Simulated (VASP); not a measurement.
# PbF2 (Fluorocronite) (Fm-3m) in VASP: further runs

One crystal, PbF2 (Fluorocronite), is run at these levels: PBEsol; tasks: single point, relaxation of cell and atoms.

Program: VASP 6.6.1. These are calculated values, not measurements. Logs are shortened: lines on timing, memory, paths and dates and some standing lists are left out, and cuts for length are marked.

## Step 1: The structure

The structure is cubic, space group Fm-3m (No. 225). Conventional cell: a = 5.899 Å, b = 5.899 Å, c = 5.899 Å, α = 90.00°, β = 90.00°, γ = 90.00°. Pb (site symmetry m-3m) is surrounded by 8 F at 2.55 Å. F (site symmetry -43m) has 4 Pb at 2.55 Å as nearest neighbours.

## Step 2: Single point, PBEsol

INCAR

```
SYSTEM = PbF2
  ALGO = Normal
  EDIFF = 1E-6
  ENCUT = 520
  GGA = PS
  ISIF = 2
  ISMEAR = -1
  LASPH = .True.
  LCHARG = .False.
  LREAL = .False.
  LWAVE = .False.
  NBANDS = 21
  NELM = 100
  PREC = Accurate
  SIGMA = 0.05
```

KPOINTS

```
k-points
0
Gamma
  8 8 8
  0 0 0
```

POSCAR

```
PbF2
1.0
    0.0000000000      2.9493295952      2.9493295952
    2.9493295952      0.0000000000      2.9493295952
    2.9493295952      2.9493295952      0.0000000000
Pb F
1 2
Direct
    0.0000000000      0.0000000000      0.0000000000
    0.2500000000      0.2500000000      0.2500000000
    0.7500000000      0.7500000000      0.7500000000
```

Potentials or basis: VASP PAW PBE potentials, release 64 (Pb_d, F).

The run is started by

```sh
cat potpaw_PBE.64/Pb_d/POTCAR potpaw_PBE.64/F/POTCAR > POTCAR
mpirun -np 1 vasp_std > vasp.out
```

OUTCAR:

```text
SYSTEM = PbF2
   EDIFF = 1E-6
   ENCUT = 520
   GGA = PS
   ISIF = 2
   ISMEAR = -1
   LASPH = .True.
   LREAL = .False.
   NELM = 100
   PREC = Accurate

 ion  position               nearest neighbor table
   1  0.000  0.000  0.000-   3 2.55   3 2.55   3 2.55   2 2.55   3 2.55   2 2.55   2 2.55   2 2.55

   2  0.250  0.250  0.250-   1 2.55   1 2.55   1 2.55   1 2.55
   3  0.750  0.750  0.750-   1 2.55   1 2.55   1 2.55   1 2.55

  LATTYP: Found a face centered cubic cell.
 ALAT       =     5.8986591904

  Lattice vectors:

 A1 = (   0.0000000000,   2.9493295952,   2.9493295952)
 A2 = (   2.9493295952,   0.0000000000,   2.9493295952)
 A3 = (   2.9493295952,   2.9493295952,   0.0000000000)

Analysis of symmetry for initial positions (statically):
=====================================================================
 Subroutine PRICEL returns:
 Original cell was already a primitive cell.

 Routine SETGRP: Setting up the symmetry group for a
 face centered cubic supercell.

 Subroutine GETGRP returns: Found 48 space group operations
 (whereof 48 operations were pure point group operations)
 out of a pool of 48 trial point group operations.

The static configuration has the point symmetry O_h .

Analysis of symmetry for dynamics (positions and initial velocities):
=====================================================================
 Subroutine PRICEL returns:
 Original cell was already a primitive cell.

 Routine SETGRP: Setting up the symmetry group for a
 face centered cubic supercell.

 Subroutine GETGRP returns: Found 48 space group operations
 (whereof 48 operations were pure point group operations)
 out of a pool of 48 trial point group operations.

The dynamic configuration has the point symmetry O_h .

 Subroutine INISYM returns: Found 48 space group operations
 (whereof 48 operations are pure point group operations),
 and found     1 'primitive' translations

----------------------------------------------------------------------------------------

                                     Primitive cell

  volume of cell :      51.3098

  direct lattice vectors                    reciprocal lattice vectors
     0.000000000  2.949329595  2.949329595    -0.169530052  0.169530052  0.169530052
     2.949329595  0.000000000  2.949329595     0.169530052 -0.169530052  0.169530052
     2.949329595  2.949329595  0.000000000     0.169530052  0.169530052 -0.169530052

  length of vectors
     4.170981913  4.170981913  4.170981913     0.293634664  0.293634664  0.293634664

  position of ions in fractional coordinates (direct lattice)
     0.000000000  0.000000000  0.000000000
     0.250000000  0.250000000  0.250000000
     0.750000000  0.750000000  0.750000000

  ion indices of the primitive-cell ions
   primitive index   ion index
                 1           1
                 2           2
                 3           3

----------------------------------------------------------------------------------------

 KPOINTS: k-points

Automatic generation of k-mesh.
 Grid dimensions read from file:
 generate k-points for:    8    8    8

 Generating k-lattice:

  Cartesian coordinates                     Fractional coordinates (reciprocal lattice)
    -0.021191257  0.021191257  0.021191257     0.125000000  0.000000000  0.000000000
     0.021191257 -0.021191257  0.021191257     0.000000000  0.125000000  0.000000000
     0.021191257  0.021191257 -0.021191257     0.000000000  0.000000000  0.125000000

  Length of vectors
     0.036704333  0.036704333  0.036704333

  Shift w.r.t. Gamma in fractional coordinates (k-lattice)
     0.000000000  0.000000000  0.000000000

 Subroutine IBZKPT returns following result:
 ===========================================

 Found     29 irreducible k-points:

 Following reciprocal coordinates:
            Coordinates               Weight
  0.000000  0.000000  0.000000      1.000000
  0.125000  0.000000  0.000000      8.000000
  0.250000  0.000000  0.000000      8.000000
  0.375000  0.000000  0.000000      8.000000
  0.500000  0.000000  0.000000      4.000000
  0.125000  0.125000  0.000000      6.000000
[... 16 lines left out ...]
  0.500000  0.250000  0.125000     48.000000
 -0.375000  0.250000  0.125000     24.000000
 [... further k-points ...]
   k-points           NKPTS =     29   k-points in BZ     NKDIM =     29   number of bands    NBANDS=     21
   number of dos      NEDOS =    301   number of ions     NIONS =      3
   total plane-waves  NPLWV =  32768
   dimension x,y,z NGX =    32 NGY =   32 NGZ =   32
   dimension x,y,z NGXF=    64 NGYF=   64 NGZF=   64
   ions per type =               1   2
   NGX,Y,Z   is equivalent  to a cutoff of  12.75, 12.75, 12.75 a.u.
   NGXF,Y,Z  is equivalent  to a cutoff of  25.51, 25.51, 25.51 a.u.
 SYSTEM =  PbF2
   PREC   = accura    normal or accurate (medium, high low for compatibility)
   ISTART =      0    job   : 0-new  1-cont  2-samecut
   ICHARG =      2    charge: 1-file 2-atom 10-const
   ISPIN  =      1    spin polarized calculation?
   LNONCOLLINEAR =      F non collinear calculations
   LSORBIT =      F    spin-orbit coupling
   LASPH  =      T    aspherical Exc in radial PAW
   ENCUT  =  520.0 eV  38.22 Ry    6.18 a.u.   7.76  7.76  7.76*2*pi/ulx,y,z
   NELM   =    100;   NELMIN=  2; NELMDL= -5     # of ELM steps
   EDIFF  = 0.1E-05   stopping-criterion for ELM
   LREAL  =      F    real-space projection
   EDIFFG = 0.1E-04   stopping-criterion for IOM
   NSW    =      0    number of steps for IOM
   IBRION =     -1    ionic relax: 0-MD 1-quasi-New 2-CG
   NFREE  =      0    steps in history (QN), initial steepest desc. (CG)
   ISIF   =      2    stress and relaxation
   ISYM   =      2    0-nonsym 1-usesym 2-fastsym
   POTIM  = 0.5000    time-step for ionic-motion
   TEBEG  =    0.0;   TEEND  =   0.0 temperature during run
   PSTRESS=    0.0 pullay stress
   NELECT =      28.0000    total number of electrons
   NUPDOWN=      -1.0000    fix difference up-down
   EMIN   =  10.00;   EMAX   =-10.00  energy-range for DOS
   EFERMI =   0.00;   METHOD = LEGACY
   ISMEAR =    -1;   SIGMA  =   0.05  broadening in eV -4-tet -1-fermi 0-gaus
   EFERMI_NEDOS =   21; number of points for ismear=-14 and -15
   IALGO  =     38    algorithm
   IMIX   =      4    mixing-type and parameters
     AMIX     =   0.40;   BMIX     =  1.00
     AMIX_MAG =   1.60;   BMIX_MAG =  1.00
  volume/ion in A,a.u.               =      17.10       115.42
  Fermi-wavevector in a.u.,A,eV,Ry     =   1.337809  2.528093 24.350805  1.789734
  Thomas-Fermi vector in A             =   2.466329
   LORBIT       =      0    0 simple, 1 ext, 2 COOP (PROOUT), +10 PAW based schemes
   GGA     = PS    functional components
   LHFCALC =     F    Hartree Fock is set to
   AEXX    =    0.0000 exact exchange contribution
   IVDW    =     0    specifies the selected vdW correction
   LEPSILON=     F    determine dielectric tensor
   LRPA    =     F    only Hartree local field effects (RPA)
 non-spin polarized calculation
  energy-cutoff  :      520.00
  volume of cell :       51.31
 maximum number of plane-waves:      1411
   NGX = 15   NGY = 15   NGZ = 15

 number of electron      27.9999997 magnetization

 Free energy of the ion-electron system (eV)
  ---------------------------------------------------
  ext. energy  EPLUGINS =         0.00000000
  ---------------------------------------------------
  free energy    TOTEN  =       -14.93645844 eV

  energy without entropy =      -14.93645844  energy(sigma->0) =      -14.93645844

 E-fermi :   3.0615     XC(G=0):  -9.7347

 val. band max:        1.9173507518   @ k =  -0.2500   0.5000   0.2500
 cond. band min:       6.2174875021   @ k =   0.5000   0.5000   0.0000
 fundamental gap:      4.3001367503
 Fermi energy:         3.0614549840

 k-point     1 :       0.0000    0.0000    0.0000
  band No.  band energies     occupation
      1     -19.1808      2.00000
      2     -18.5127      2.00000
      3     -12.4661      2.00000
      4     -12.4661      2.00000
      5     -12.4661      2.00000
      6     -12.3954      2.00000
[... 13 lines left out ...]
     20      16.9218      0.00000
     21      19.3663      0.00000

 k-point     2 :       0.1250    0.0000    0.0000
  band No.  band energies     occupation
      1     -19.1477      2.00000
      2     -18.5423      2.00000
      3     -12.4591      2.00000
      4     -12.4591      2.00000
      5     -12.4306      2.00000
      6     -12.3954      2.00000
[... 13 lines left out ...]
     20      16.5098      0.00000
     21      18.7767      0.00000

 k-point     3 :       0.2500    0.0000    0.0000
  band No.  band energies     occupation
      1     -19.0626      2.00000
      2     -18.6184      2.00000
      3     -12.4474      2.00000
      4     -12.4474      2.00000
      5     -12.3901      2.00000
      6     -12.3901      2.00000
[... 13 lines left out ...]
     20      15.9502      0.00000
     21      17.5370      0.00000

 k-point     4 :       0.3750    0.0000    0.0000
  band No.  band energies     occupation
      1     -18.9533      2.00000
      2     -18.7162      2.00000
      3     -12.4443      2.00000
      4     -12.4443      2.00000
      5     -12.3759      2.00000
      6     -12.3759      2.00000
[... 13 lines left out ...]
     20      15.6369      0.00000
     21      16.5128      0.00000

 k-point     5 :       0.5000    0.0000    0.0000
  band No.  band energies     occupation
      1     -18.8716      2.00000
      2     -18.7918      2.00000
      3     -12.4449      2.00000
      4     -12.4449      2.00000
      5     -12.3681      2.00000
      6     -12.3681      2.00000
[... 13 lines left out ...]
     20      15.5501      0.00000
     21      16.1243      0.00000
[... 382 lines left out ...]
     20      18.4185      0.00000
     21      19.1387      0.00000

 k-point    22 :       0.3750    0.2500    0.1250
  band No.  band energies     occupation
      1     -19.0020      2.00000
      2     -18.6687      2.00000
      3     -12.4225      2.00000
      4     -12.4224      2.00000
      5     -12.4030      2.00000
      6     -12.3726      2.00000
[... 13 lines left out ...]
     20      17.2034      0.00000
     21      18.0099      0.00000

 k-point    23 :       0.5000    0.2500    0.1250
  band No.  band energies     occupation
      1     -18.9153      2.00000
      2     -18.7436      2.00000
      3     -12.4204      2.00000
      4     -12.4146      2.00000
      5     -12.3859      2.00000
      6     -12.3514      2.00000
[... 13 lines left out ...]
     20      17.7597      0.00000
     21      18.2647      0.00000

 k-point    24 :      -0.3750    0.2500    0.1250
  band No.  band energies     occupation
      1     -18.8466      2.00000
      2     -18.8067      2.00000
      3     -12.4203      2.00000
      4     -12.4154      2.00000
      5     -12.3731      2.00000
      6     -12.3426      2.00000
[... 13 lines left out ...]
     20      17.9827      0.00000
     21      18.3852      0.00000

 [... further k-points ...]
[... 5 lines left out ...]
  --------------------------------------------------------------------------------------
  -------------------------------------------------------------------------------------
  Total       -0.0722296     -0.0722296     -0.0722296     -0.0000000     -0.0000000      0.0000000
  in kB       -2.2554118     -2.2554118     -2.2554118     -0.0000000     -0.0000000      0.0000000
  external PRESSURE =      -2.2554118 kB  Pullay stress =       0.0000000 kB

 VOLUME and BASIS-vectors are now :
 -----------------------------------------------------------------------------
  energy-cutoff  :      520.00
  volume of cell :       51.31
      direct lattice vectors                 reciprocal lattice vectors
     0.000000000  2.949329595  2.949329595    -0.169530052  0.169530052  0.169530052
     2.949329595  0.000000000  2.949329595     0.169530052 -0.169530052  0.169530052
     2.949329595  2.949329595  0.000000000     0.169530052  0.169530052 -0.169530052

 POSITION                                       TOTAL-FORCE (eV/Angst)
 -----------------------------------------------------------------------------------
      0.00000      0.00000      0.00000        -0.000000     -0.000000     -0.000000
      1.47466      1.47466      1.47466         0.000000      0.000000     -0.000000
      4.42399      4.42399      4.42399         0.000000     -0.000000      0.000000
 -----------------------------------------------------------------------------------
    total drift:                                0.000000     -0.000000      0.000000

  FREE ENERGIE OF THE ION-ELECTRON SYSTEM (eV)
  ---------------------------------------------------
  free  energy   TOTEN  =       -14.9364584381 eV

  energy  without entropy=      -14.9364584381  energy(sigma->0) =      -14.93645844
```

It took 33 s on 1 thread of Intel Xeon Platinum 8259CL at 2.50GHz (Skylake/Cascade Lake), shared host; peak memory 0.18 GiB.

Results:

| Quantity | Value |
| --- | --- |
| Free energy | -14.9365 eV |
| Pressure | -0.2 GPa |
| Band gap on the k mesh | 4.30 eV, indirect (least direct gap 4.45 eV) |

Levels at points of the mesh, in eV from the valence-band top:
```csv
k point,band 10,band 11,band 12,band 13,band 14,band 15,band 16,band 17,band 18,band 19
"(0.00, 0.00, 0.00)",-2.57,-2.57,-2.07,-2.07,-2.07,6.69,6.69,6.69,10.54,15.00
"(0.50, 0.00, 0.00)",-2.80,-2.80,-2.24,-2.24,-0.03,4.93,7.63,7.63,13.10,13.63
"(0.50, 0.50, 0.00)",-3.71,-1.63,-1.63,-1.63,-0.15,4.30,7.88,7.88,8.79,14.11
```

Caveat: the PAW data sets were made with another functional, which shifts forces and pressure a little; spin-orbit coupling is left out, which as a rule narrows the gap of such compounds by several tenths of an eV. A k mesh can miss the band edges.

## Step 3: Relaxation of cell and atoms, PBEsol

This run uses another cell than the first one, of 17.38 Å³/atom, 1.016 times its volume.

INCAR

```
SYSTEM = PbF2
PREC = Accurate
ENCUT = 600
EDIFF = 1E-6
ISMEAR = -1
SIGMA = 0.05
LREAL = .False.
LASPH = .True.
NELM = 100
ALGO = Normal
ISIF = 3
LWAVE = .False.
LCHARG = .False.
GGA = PS
IBRION = 2
NSW = 80
EDIFFG = -0.01
```

KPOINTS

```
regular mesh
0
Gamma
  8 8 8
  0 0 0
```

POSCAR

```
PbF2
1.0
    0.0000000000      2.9653000000      2.9653000000
    2.9653000000      0.0000000000      2.9653000000
    2.9653000000      2.9653000000      0.0000000000
Pb F
1 2
Direct
    0.0000000000      0.0000000000      0.0000000000
    0.2500000000      0.2500000000      0.2500000000
    0.7500000000      0.7500000000      0.7500000000
```

Potentials or basis: VASP PAW PBE potentials, release 64 (Pb_d, F).

The run is started by

```sh
cat potpaw_PBE.64/Pb_d/POTCAR potpaw_PBE.64/F/POTCAR > POTCAR
mpirun -np 1 vasp_std > vasp.out
```

It took 84 s on 1 thread of Intel Xeon Platinum 8259CL at 2.50GHz (Skylake/Cascade Lake), shared host; peak memory 0.21 GiB.

The run converged. Its results:

```yaml
Free_energy: -14.9418 eV
Relaxed_volume: 17.05 Å³/atom
Relaxed_cell: a = 4.167 Å, b = 4.167 Å, c = 4.167 Å, α = 60.00°, β = 60.00°, γ = 60.00°
Space_group_after_relaxing_to_0.05_Å: Fm-3m (No. 225)
Energy_gained_by_relaxing: 1.5 meV/atom
Ionic_steps: 3
Pressure_after_relaxing: 0.0 GPa
Band_gap_on_the_k_mesh: 4.30 eV, indirect (least direct gap 4.45 eV)
```

Step by step:
```csv
step,energy change (eV),largest force (eV/Å),pressure (GPa),volume (Å³)
1,0.0000,0.0000,-1.41,52.15
2,-0.0044,0.0000,0.22,51.00
3,-0.0045,0.0000,0.00,51.15
```

Final structure:
```cif
data_structure
_symmetry_space_group_name_H-M 'P 1'
_symmetry_Int_Tables_number 1
_cell_length_a 4.1665
_cell_length_b 4.1665
_cell_length_c 4.1665
_cell_angle_alpha 60.000
_cell_angle_beta 60.000
_cell_angle_gamma 60.000
_cell_volume 51.15
loop_
_atom_site_label
_atom_site_type_symbol
_atom_site_fract_x
_atom_site_fract_y
_atom_site_fract_z
_atom_site_occupancy
Pb1 Pb 0.00000 0.00000 0.00000 1
F1 F 0.25000 0.25000 0.25000 1
F2 F 0.75000 0.75000 0.75000 1
```

Levels at points of the mesh, in eV from the valence-band top:
| k point | band 12 | band 13 | band 14 | band 15 | band 16 | band 17 |
| --- | --- | --- | --- | --- | --- | --- |
| (0.00, 0.00, 0.00) | -2.09 | -2.09 | -2.09 | 6.69 | 6.69 | 6.69 |
| (0.50, 0.00, 0.00) | -2.26 | -2.26 | -0.04 | 4.93 | 7.64 | 7.64 |
| (0.50, 0.50, 0.00) | -1.64 | -1.64 | -0.15 | 4.30 | 7.89 | 7.89 |

Caveat: the PAW data sets were made with another functional, which shifts forces and pressure a little; spin-orbit coupling is left out, which as a rule narrows the gap of such compounds by several tenths of an eV. A k mesh can miss the band edges.
